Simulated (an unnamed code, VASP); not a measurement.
# CuF2 (CuF2 monolayer) in two plane-wave programs

Aim: how closely do two programs agree when they are given the same cell, functional and k mesh? The cell is taken from a series of runs on this material, whose earlier steps may have relaxed, scaled, displaced or heated it; both programs get it as it stands.

Program: the unnamed code. Level of theory: plane waves, with VASP 6.6.1 beside it; LDA, DFT+U. Results are calculated unless marked as measured.

### Step 1. Set-up

The cell holds 9 atoms: 3 Cu and 6 F. Its edges and angles: a = 5.279 Å, b = 11.198 Å, c = 15.000 Å, α = 90.0°, β = 90.0°, γ = 45.0°. It derives from CuF2. One layer cut from the bulk crystal, unrelaxed. Vacuum lies along c.

### Step 2. The unnamed code: single point, LDA, DFT+U, pair 1

The unnamed code runs on its default PAW (the set named soft_2) files.

A single point takes one fixed geometry, so differences don't come from the geometry; what else differs is listed under the comparison.

Contents of input.yaml:

```yaml
crystal:
  lattice:
    - [3.732798, 3.732798, 0.0]
    - [0.0, 11.198394, 0.0]
    - [0.0, 0.0, 15.0]
  atoms:
    - { symbol: Cu, position: [0.0, 0.0, 0.5], spin: 1.0 }
    - { symbol: Cu, position: [0.0, 0.333333333, 0.5], spin: 1.0 }
    - { symbol: Cu, position: [0.0, 0.666666667, 0.5], spin: 1.0 }
    - { symbol: F, position: [0.5, 0.833333333, 0.5] }
    - { symbol: F, position: [0.5, 0.166666667, 0.5] }
    - { symbol: F, position: [0.5, 0.5, 0.5] }
    - { symbol: F, position: [0.0, 0.166666667, 0.5] }
    - { symbol: F, position: [0.0, 0.5, 0.5] }
    - { symbol: F, position: [0.0, 0.833333333, 0.5] }
magnetization:
  spin_polarized: true
kpoints:
  mp_grid: { grid: [9, 6, 1] }
hamiltonian:
  xc: lda
  hubbard:
    sites:
      - { species: Cu, l: d, u_eff: 1.5 }
      - { site: 0, l: d, u_eff: 1.5, starting_ns: [{ spin: up, occupation_matrix: cu1_major }, { spin: down, occupation_matrix: cu1_minor }] }
      - { site: 1, l: d, u_eff: 1.5, starting_ns: [{ spin: up, occupation_matrix: cu1_major }, { spin: down, occupation_matrix: cu1_minor }] }
      - { site: 2, l: d, u_eff: 1.5, starting_ns: [{ spin: up, occupation_matrix: cu1_major }, { spin: down, occupation_matrix: cu1_minor }] }
    projectors: ortho-atomic
    occupation_matrices:
      cu1_major:
        matrix:
          - [0.975, 0.0, 0.0, 0.0, 0.0]
          - [0.0, 0.996, 0.0, 0.0, 0.0]
          - [0.0, 0.0, 0.996, 0.0, 0.0]
          - [0.0, 0.0, 0.0, 0.773, 0.0]
          - [0.0, 0.0, 0.0, 0.0, 0.995]
      cu1_minor:
        matrix:
          - [0.972, 0.0, 0.0, 0.0, 0.0]
          - [0.0, 0.996, 0.0, 0.0, 0.0]
          - [0.0, 0.0, 0.996, 0.0, 0.0]
          - [0.0, 0.0, 0.0, 0.618, 0.0]
          - [0.0, 0.0, 0.0, 0.0, 0.995]
scf:
  occupations: { method: fermi_dirac, width: 0.05 }
output:
  eigenvalues: true
```

On the command line:

```console
> dft run input.yaml --threads 4 --pin off --max-ram 8192MiB --backend cpu --events-out ev --progress --plain --runs-dir out
```

Numbers of over 12 decimals in the logs are rounded to 6 here.

Log:

```text
Engine: dft, aarch64-unknown-linux-gnu
Pseudopotentials: kind: paw
Pseudopotential: Cu, paw, valence charge 19, recommended cutoff 420 eV (normal), Cu.paw
Pseudopotential: F, paw, valence charge 7, recommended cutoff 420 eV (normal), F.paw
Functional definition: SPW92
  exchange = slater_x
  correlation = pw_c
Crystal: 9 atoms, lattice volume = 627.020 Å³
Basis set: ecut = 420 eV, 12229 PW (Γ)
Bands: 62, of which v1, the nominal top of the filled ones, is band 50 counted from 1 (49 counted from 0)
Symmetry: 24 space group operations
Space group: P4/mmm (ITA 123), of the structure as read, at distance tolerance 8.6e-5 Å
Magnetic group: BNS 123.339 (UNI 999), of the structure as read, at distance tolerance 8.6e-5 Å
k-points: 20 of 54
Non-local potential: Cu, projectors of the file, l = 0: 3, l = 1: 2, l = 2: 3, l = 3: 1
Non-local potential: F, projectors of the file, l = 0: 2, l = 1: 2, l = 2: 1
PAW form: soft (Blöchl's): semilocal exchange-correlation on the pseudo side does not see the compensation charge
PAW frozen core: Cu, regenerated for the run's functional, and the local potential with it (the file was generated under x = pbe(κ = 0.804, μ = 0.219515), c = pbe(β = 0.066725))
PAW frozen core: F, regenerated for the run's functional, and the local potential with it (the file was generated under x = pbe(κ = 0.804, μ = 0.219515), c = pbe(β = 0.066725))
PAW one-centre angular grid: Cu, 590 points (default); XC on 64 Gauss nodes
PAW one-centre angular grid: F, 110 points (default); XC on 64 Gauss nodes
Initial density: superposition of atomic densities (neutral atoms: chi_scale 0, normalization atom)
Starting moments: Σ|m| = 3 μB on 3 of 9 sites
Initial wavefunctions: pseudopotential atomic-orbital guess
Functional: x = slater, c = lda
SCF iter   1: F=—  HF=-24432.560097 eV  |F-HF|=—  |Δ(HF+E_count)|=         —  Δρ=5.04e-2 (↑5.04e-2 ↓3.80e-2)  dr2=3.69e1  dr2_m=8.42e-1  M=1.956 μB ∫|m|=2.159 μB  β_m=0.30  ethr=3.10e-3  ⟨swp⟩=6.4  Hψ=9779  notcnv=0  defer=3
preconditioner: auto → none  [metal: Δε(μ)=0.061 eV  Ē_g=9.852 eV  σ=0.050 eV  W_gap=0.28  n_scr=84 (ndim 8)  ℏωp=11.8 eV  f_vac=0.769  D(μ)=3.25/eV (n_scr^D=10)  sad-step TF]
SCF iter   2: F=—  HF=-24425.050126 eV  |F-HF|=—  |Δ(HF+E_count)|=    7.51e0  Δρ=1.99e-2 (↑1.99e-2 ↓1.74e-2)  dr2=3.88e0  dr2_m=1.08e0  M=1.526 μB ∫|m|=1.592 μB  β_m=0.30  ethr=3.10e-3  ⟨swp⟩=3.0  Hψ=5717  notcnv=0  defer=201
SCF iter   3: F=—  HF=-24423.554996 eV  |F-HF|=—  |Δ(HF+E_count)|=    1.50e0  Δρ=1.53e-2 (↑1.53e-2 ↓1.24e-2)  dr2=1.09e0  dr2_m=7.23e-1  M=1.424 μB ∫|m|=1.476 μB  β_m=0.30  ethr=3.10e-3  ⟨swp⟩=2.2  Hψ=4359  notcnv=0  defer=195
SCF iter   4: F=—  HF=-24423.061092 eV  |F-HF|=—  |Δ(HF+E_count)|=   4.94e-1  Δρ=1.11e-2 (↑9.46e-3 ↓1.11e-2)  dr2=1.40e-1  dr2_m=5.11e-1  M=1.318 μB ∫|m|=1.355 μB  β_m=0.30  ethr=1.10e-3  ⟨swp⟩=3.9  Hψ=4737  notcnv=0  defer=199
SCF iter   5: F=—  HF=-24423.040976 eV  |F-HF|=—  |Δ(HF+E_count)|=   2.01e-2  Δρ=8.25e-3 (↑6.43e-3 ↓8.25e-3)  dr2=1.60e-2  dr2_m=3.06e-1  M=1.277 μB ∫|m|=1.306 μB  β_m=0.30  ethr=1.41e-4  ⟨swp⟩=2.9  Hψ=4212  notcnv=0  defer=199
SCF iter   6: F=—  HF=-24423.066062 eV  |F-HF|=—  |Δ(HF+E_count)|=   2.51e-2  Δρ=6.38e-3 (↑4.84e-3 ↓6.38e-3)  dr2=1.15e-2  dr2_m=1.80e-1  M=1.244 μB ∫|m|=1.270 μB  β_m=0.30  ethr=1.62e-5  ⟨swp⟩=2.2  Hψ=3312  notcnv=0  defer=199
SCF iter   7: F=—  HF=-24423.076569 eV  |F-HF|=—  |Δ(HF+E_count)|=   1.05e-2  Δρ=4.17e-3 (↑4.17e-3 ↓4.07e-3)  dr2=2.02e-4  dr2_m=9.75e-2  M=1.232 μB ∫|m|=1.256 μB  β_m=0.30  ethr=1.17e-5  ⟨swp⟩=2.1  Hψ=3657  notcnv=0  defer=195
Mixer restart at iter 7: flushing history
spin-set hold released at iteration 7 (site moments contracting): the magnetisation degrees of freedom join the quasi-Newton model from the next iteration; the mixer history was flushed
SCF iter   8: F=—  HF=-24423.081851 eV  |F-HF|=—  |Δ(HF+E_count)|=   5.28e-3  Δρ=3.30e-3 (↑3.15e-3 ↓3.30e-3)  dr2=1.41e-4  dr2_m=5.98e-2  M=1.207 μB ∫|m|=1.230 μB  β_m=0.61  ethr=2.04e-7  ⟨swp⟩=2.3  Hψ=4215  notcnv=0  defer=186
SCF iter   9: F=—  HF=-24423.097263 eV  |F-HF|=—  |Δ(HF+E_count)|=   1.54e-2  Δρ=1.44e-3 (↑1.44e-3 ↓1.09e-3)  dr2=2.43e-2  dr2_m=5.77e-4  M=1.119 μB ∫|m|=1.140 μB  β_m=0.47  ethr=1.42e-7  ⟨swp⟩=3.0  Hψ=5931  notcnv=0  defer=186
[...]
SCF iter  15: F=—  HF=-24423.099077 eV  |F-HF|=—  |Δ(HF+E_count)|=   2.27e-4  Δρ=1.46e-4 (↑8.21e-5 ↓1.46e-4)  dr2=6.83e-5  dr2_m=5.59e-5  M=0.495 μB ∫|m|=0.504 μB  β_m=0.87  ethr=1.72e-8  ⟨swp⟩=2.7  Hψ=4689  notcnv=0  defer=184
SCF iter  16: F=—  HF=-24423.099018 eV  |F-HF|=—  |Δ(HF+E_count)|=   5.92e-5  Δρ=1.30e-4 (↑7.78e-5 ↓1.30e-4)  dr2=2.51e-5  dr2_m=5.69e-5  M=0.563 μB ∫|m|=0.573 μB  β_m=0.72  ethr=1.72e-8  ⟨swp⟩=3.1  Hψ=5270  notcnv=0  defer=184
SCF iter  17: F=—  HF=-24423.099093 eV  |F-HF|=—  |Δ(HF+E_count)|=   7.58e-5  Δρ=5.55e-5 (↑3.62e-5 ↓5.55e-5)  dr2=3.43e-6  dr2_m=1.14e-5  M=0.537 μB ∫|m|=0.546 μB  β_m=0.81  ethr=1.72e-8  ⟨swp⟩=2.0  Hψ=4048  notcnv=0  defer=184
iter 18 did not close the SCF: its close was put off for the exchange–correlation potential of the local minority spin (scf_convergence_deferred on its scf_iter line)
SCF iter  18: F=-24423.099110 eV  HF=-24423.099110 eV  |F-HF|=4.28e-8  |Δ(HF+E_count)|=   1.66e-5  Δρ=3.29e-6 (↑3.29e-6 ↓2.63e-6)  dr2=5.70e-8  dr2_m=3.31e-8  M=0.519 μB ∫|m|=0.528 μB  β_m=0.90  ethr=1.01e-10  ⟨swp⟩=10.0  Hψ=11282  notcnv=0
iter 19 did not close the SCF: its close was put off for a magnetic moment that had not settled (scf_convergence_deferred on its scf_iter line)
SCF iter  19: F=-24423.099110 eV  HF=-24423.099110 eV  |F-HF|=9.27e-9  |Δ(HF+E_count)|=   2.14e-8  Δρ=2.76e-6 (↑2.76e-6 ↓1.42e-6)  dr2=9.75e-9  dr2_m=2.30e-8  M=0.520 μB ∫|m|=0.530 μB  β_m=0.69  ethr=5.76e-11  ⟨swp⟩=1.0  Hψ=6965  notcnv=0
iter 20 did not close the SCF: its close was put off for a magnetic moment that had not settled (scf_convergence_deferred on its scf_iter line)
SCF iter  20: F=-24423.099110 eV  HF=-24423.099110 eV  |F-HF|=1.59e-9  |Δ(HF+E_count)|=   2.71e-8  Δρ=7.47e-7 (↑7.47e-7 ↓5.03e-7)  dr2=1.88e-9  dr2_m=1.60e-9  M=0.520 μB ∫|m|=0.529 μB  β_m=0.72  ethr=9.85e-12  ⟨swp⟩=1.0  Hψ=6898  notcnv=0
SCF iter  21: F=-24423.099110 eV  HF=-24423.099110 eV  |F-HF|=1.82e-11  |Δ(HF+E_count)|=   1.03e-9  Δρ=3.09e-7 (↑3.09e-7 ↓2.15e-7)  dr2=5.33e-11  dr2_m=3.78e-10  M=0.520 μB ∫|m|=0.529 μB  ethr=1.90e-12  ⟨swp⟩=1.0  Hψ=6381  notcnv=0
SCF 1 converged in 21 iterations: F = -24423.099110 eV  dr2 = 5.33e-11
  greatest PAW one-centre occupation: 1.000 electrons in one spin orbital (limit 2), on the Cu atom at site 2 (counted from 0), in its partial waves of l = 0
SCF converged after 21 iterations
Magnetization: 0.5196 μB (49.7598 up, 49.2402 down)
Absolute magnetization: 0.5249 μB (∫|ρ↑−ρ↓|, with the PAW one-centre terms)
Spin contamination: 0.0016 ħ² per cell (⟨S²⟩ above its minimum at these occupations)
Per-site moments (μB) at R_I (Å): [(0.134109, 0.769890), (0.134109, 0.769890), (0.134109, 0.769890), (0.014891, 0.769890), (0.014891, 0.769890), (0.014891, 0.769890), (0.014891, 0.769890), (0.014891, 0.769890), (0.014891, 0.769890)]
Free energy (F): -24423.099110 eV
Harris-Foulkes:  -24423.099110 eV  (|F-HF|=1.82e-11)
Internal energy: -24423.075891 eV  (E = F + TS)
E sigma→0 (E₀):  -24423.087500 eV
Entropy (-TS):   -0.023219 eV (-2.580 meV/atom)
Fermi energy:    -4.901217 eV
--- Per-component energies (eV) ---
  E_band       = -2828.902574
  E_kinetic    = 2109.956914
  E_local      = -62684.554080  (includes V_loc(G=0)·N_el)
  E_nonlocal   = 1643.149884
  E_hartree    = 29403.382050
  E_xc         = -722.302986
  E_vxc        = -935.495890  (∫ρ·V_xc dr)
  E_hubbard    = 1.104921  (on-site DFT+U / exact-exchange correction)
  E_vhub       = -18.749682  (the Hubbard potential's part of the band-sum identity)
  E_paw        = -5901.029623  (= ΣΔE_a)
  E_vpaw       = -1749.987132  (= ΣTr[D̂ρ^β])
  E_aug_tail   = 0.012115  (compensation charges beyond the density's cutoff)
  E_ewald      = 11725.176422
  E_core_change = 2.028491  (= ΣΔE_core)
  E_smearing   = -0.023219  (= −TS)
  E_closure    = 0.000000  (closes the sum)
  Σ components = -24423.099110   (vs F -24423.099110, Δ=0.00e0)
--- Specified on-site occupations, and those of the state reported ---
  electrons in the specified blocks: 27.9360 specified, 27.9460 found
  site 0 (l=d) ↓: largest change of an orbital's occupation 0.0156; electrons 4.5770 specified, 4.5938 found; spectral distance 0.0156
  site 1 (l=d) ↓: largest change of an orbital's occupation 0.0156; electrons 4.5770 specified, 4.5938 found; spectral distance 0.0156
  site 2 (l=d) ↓: largest change of an orbital's occupation 0.0156; electrons 4.5770 specified, 4.5938 found; spectral distance 0.0156
  site 2 (l=d) ↑: largest change of an orbital's occupation 0.0136; electrons 4.7350 specified, 4.7215 found; spectral distance 0.0136
  site 0 (l=d) ↑: largest change of an orbital's occupation 0.0136; electrons 4.7350 specified, 4.7215 found; spectral distance 0.0136
  site 1 (l=d) ↑: largest change of an orbital's occupation 0.0136; electrons 4.7350 specified, 4.7215 found; spectral distance 0.0136
--- Band table (eV; the first three rows and the last of 40) ---
  k-point 0 ↑: bands = [... 46 lower, -5.9983, -5.8968, -5.8968, -4.1043, -4.1043, -0.7287, 1.2623, 2.0366, ... 8 higher]
  k-point 1 ↑: bands = [... 46 lower, -5.8914, -5.8604, -5.7938, -4.5836, -3.7088, -0.6183, 1.3105, 1.4348, ... 8 higher]
  k-point 2 ↑: bands = [... 46 lower, -5.8248, -5.7492, -5.7312, -5.1033, -3.4445, -0.3058, 0.7563, 1.4522, ... 8 higher]
  k-point 19 ↓: bands = [... 46 lower, -5.6624, -5.6624, -4.7448, -4.7251, -4.7251, 0.7748, 1.9743, 1.9892, ... 8 higher]
Occupation matrices written to <dir>
```

Run time: 51 s. Hardware: 4 threads of Arm Neoverse V2, shared host; peak memory 2 GiB.

The column dr2 measures how far the density is from self-consistency, as an energy; F and HF (Harris–Foulkes) agree once it is small.

(Part 1 of 3 ends here.)

[Lines on the potential files, build, host, timing and source positions are cut from VASP's logs without a mark.]

[Logs are printed without paths, hosts, clocks, repeated set-up lines and the standing remarks that a program may print on its own settings, such as how far it seeks lower states.]

[Hosts, paths, dates, database ids (printed as entryN), source tags and the programs' standing remarks are cut or masked in the printed files.]

[VASP runs that did not converge can be left out without a line of their own.]
